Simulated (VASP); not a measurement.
# B7W3 in VASP: a series of runs, part 2 of 2

VASP 6.6.1. Earlier steps stand in the parts before.

## (3) Single point, PBEsol

The input, INCAR:

```
ALGO = Normal ; DIPOL = 0.5 0.5 0.478
EDIFF = 1E-7 ; ENCUT = 520
GGA = PS ; IDIPOL = 3
ISIF = 2 ; ISMEAR = 0
LASPH = T ; LCHARG = F
LDIPOL = T ; LREAL = F
LWAVE = F ; NBANDS = 42
NELM = 60 ; PREC = Accurate
SIGMA = 0.1
```

The input, KPOINTS:

```
k-points
0
Gamma
  10 9 1
```

The input, POSCAR:

```
B7W3
1.0
    3.0098682810      0.0000000000      0.0000000000
    0.0000000000      3.3167931255      0.0000000000
    0.0000000000      0.0000000000     25.9509930490
B W
7 3
Direct
    0.0000000000      0.5000000000      0.3275404523
    0.0000000000      0.5000000000      0.3945031407
    0.5000000000      0.5000000000      0.4279844849
    0.5000000000      0.5009306588      0.4952098606
    0.0000000000      0.5017252140      0.5297841333
    0.0000000000      0.5024536444      0.6032016978
    0.5000000000      0.5017200555      0.6220864111
    0.5000000000      0.0000000000      0.3610217965
    0.0000000000      0.0006552655      0.4612819863
    0.5000000000      0.0017974626      0.5594060227
```

Potentials or basis: VASP PAW PBE potentials, release 64 (B, W_sv).

Launch:

```bash
$ cat potpaw_PBE.64/B/POTCAR potpaw_PBE.64/W_sv/POTCAR > POTCAR
$ mpirun -np 1 vasp_std > vasp.out
```

OUTCAR:

```text
EDIFF = 1E-7
   ENCUT = 520
   GGA = PS
   ISIF = 2
   ISMEAR = 0
   LASPH = T
   LREAL = F
   NELM = 60
   PREC = Accurate

 ion  position               nearest neighbor table
   1  0.000  0.500  0.328-   2 1.74   8 2.40   8 2.40   8 2.40   8 2.40
   2  0.000  0.500  0.395-   1 1.74   3 1.74   3 1.74   9 2.40   9 2.40   8 2.40   8 2.40   8 2.40
                             8 2.40
   3  0.500  0.500  0.428-   2 1.74   2 1.74   4 1.74   9 2.40   9 2.40   9 2.40   9 2.40   8 2.40
                             8 2.40
   4  0.500  0.501  0.495-   3 1.74   5 1.75   5 1.75  10 2.35  10 2.35   9 2.41   9 2.41   9 2.41
                             9 2.41
   5  0.000  0.502  0.530-   4 1.75   4 1.75   6 1.91  10 2.37  10 2.37  10 2.37  10 2.37   9 2.43
                             9 2.43
   6  0.000  0.502  0.603-   7 1.58   7 1.58   5 1.91  10 2.51  10 2.51  10 2.51  10 2.51
   7  0.500  0.502  0.622-   6 1.58   6 1.58  10 2.32  10 2.32
   8  0.500  0.000  0.361-   3 2.40   3 2.40   1 2.40   1 2.40   1 2.40   1 2.40   2 2.40   2 2.40
                             2 2.40   2 2.40   9 3.01   9 3.01
   9  0.000  0.001  0.461-   2 2.40   3 2.40   3 2.40   2 2.40   3 2.40   3 2.40   4 2.41   4 2.41
                             4 2.41   4 2.41   5 2.43   5 2.43  10 2.96  10 2.96   8 3.01   8 3.01
[... 1301 lines left out ...]

  FORCE on cell =-STRESS in cart. coord.  units (eV):
  Direction    XX          YY          ZZ          XY          YZ          ZX
  --------------------------------------------------------------------------------------
  -------------------------------------------------------------------------------------
  Total       -2.6375717    -11.0101626      0.0101240      0.0000000     -0.0549050      0.0000000
  in kB      -16.3115414    -68.0901763      0.0626100      0.0000000     -0.3395492      0.0000000
  external PRESSURE =     -28.1130359 kB  Pullay stress =       0.0000000 kB

 VOLUME and BASIS-vectors are now :
 -----------------------------------------------------------------------------
  energy-cutoff  :      520.00
  volume of cell :      259.07
      direct lattice vectors                 reciprocal lattice vectors
     3.009868281  0.000000000  0.000000000     0.332240453  0.000000000  0.000000000
     0.000000000  3.316793125  0.000000000     0.000000000  0.301496042  0.000000000
     0.000000000  0.000000000 25.950993049     0.000000000  0.000000000  0.038534171

 POSITION                                       TOTAL-FORCE (eV/Angst)
 -----------------------------------------------------------------------------------
      0.00000      1.65840      8.50000         0.000000      0.002413      0.439905
      0.00000      1.65840     10.23775         0.000000      0.007932     -0.048848
      1.50493      1.65840     11.10662         0.000000      0.013559      0.152265
      1.50493      1.66148     12.85119         0.000000      0.000041      0.000727
      0.00000      1.66412     13.74842         0.000000     -0.007110     -0.001341
      0.00000      1.66653     15.65368         0.000000     -0.006892      0.012539
      1.50493      1.66410     16.14376         0.000000      0.001509      0.024221
      1.50493      0.00000      9.36887         0.000000     -0.005909     -0.579175
      0.00000      0.00217     11.97073         0.000000     -0.003631     -0.000137
      1.50493      0.00596     14.51714         0.000000     -0.001912     -0.000157
 -----------------------------------------------------------------------------------
    total drift:                                0.000000      0.000002     -0.000085

  FREE ENERGIE OF THE ION-ELECTRON SYSTEM (eV)
  ---------------------------------------------------
  free  energy   TOTEN  =       -88.2197325092 eV

  energy  without entropy=      -88.1913571375  energy(sigma->0) =      -88.20554482

 vacuum level on the upper side and lower side of the slab         5.279         5.812
```

OSZICAR:

```text
N       E                     dE             d eps       ncg     rms          rms(c)
DAV:   1     0.571515874541E+03    0.57152E+03   -0.35392E+04  3016   0.133E+03
DAV:   2    -0.701887592970E+02   -0.64170E+03   -0.62329E+03  3066   0.385E+02
DAV:   3    -0.996011575190E+02   -0.29412E+02   -0.28371E+02  3134   0.838E+01
[... 27 lines left out ...]
DAV:  31    -0.882197318289E+02   -0.83370E-06   -0.34214E-08  1790   0.741E-04    0.221E-04
DAV:  32    -0.882197320682E+02   -0.23932E-06   -0.78259E-09  1658   0.349E-04    0.188E-04
DAV:  33    -0.882197322811E+02   -0.21287E-06   -0.47985E-09  1654   0.211E-04    0.166E-04
DAV:  34    -0.882197324413E+02   -0.16014E-06   -0.29469E-09  1568   0.217E-04    0.704E-05
DAV:  35    -0.882197325092E+02   -0.67980E-07   -0.11297E-09  1478   0.144E-04
   1 F= -.88219733E+02 E0= -.88205545E+02  d E =-.283754E-01
```

stdout:

```text
POSCAR found type information on POSCAR B W
 POSCAR found :  2 types and      10 ions
 scaLAPACK will be used
 -----------------------------------------------------------------------------
|                                                                             |
|                                                                             |
|     You enforced a specific xc type in the INCAR file but a different       |
|     I HOPE YOU KNOW WHAT YOU ARE DOING!                                     |
|                                                                             |
 -----------------------------------------------------------------------------

 LDA part: xc-table for (Slater+PW92), standard interpolation
 POSCAR, INCAR and KPOINTS ok, starting setup
 FFT: planning ... GRIDC
 FFT: planning ... GRID_SOFT
 FFT: planning ... GRID
 WAVECAR not read
 entering main loop
```

It took 31 min on 1 thread of Intel Xeon 8259CL, shared host; peak memory 0.48 GiB.

Results:

```
Free energy            : -88.2197 eV
Largest force          : 0.579 eV/Å
Band gap on the k mesh : zero (an odd number of electrons rules out a gap without spin polarisation)
```

Forces in eV/Å, atoms in the order of the input:
```
B    0.000  0.002  0.440
B    0.000  0.008 -0.049
B    0.000  0.014  0.152
B    0.000  0.000  0.001
B    0.000 -0.007 -0.001
B    0.000 -0.007  0.013
B    0.000  0.002  0.024
W    0.000 -0.006 -0.579
W    0.000 -0.004  0.000
W    0.000 -0.002  0.000
```

Levels at points of the mesh, in eV from the Fermi level:
```
           k point  band 29  band 30  band 31  band 32  band 33  band 34  band 35  band 36
(0.00, 0.00, 0.00)    -0.92    -0.53    -0.37     0.09     0.33     0.60     1.29     1.65
(0.50, 0.00, 0.00)    -1.88    -1.52    -1.24    -0.75     0.37     0.59     1.90     2.25
```

Caveat: the PAW data sets were made with another functional, which shifts forces and pressure a little; spin-orbit coupling is left out, which moves the levels of the heavy elements; an odd number of electrons without spin polarisation forces a metal; a magnetic or distorted state may lie lower.
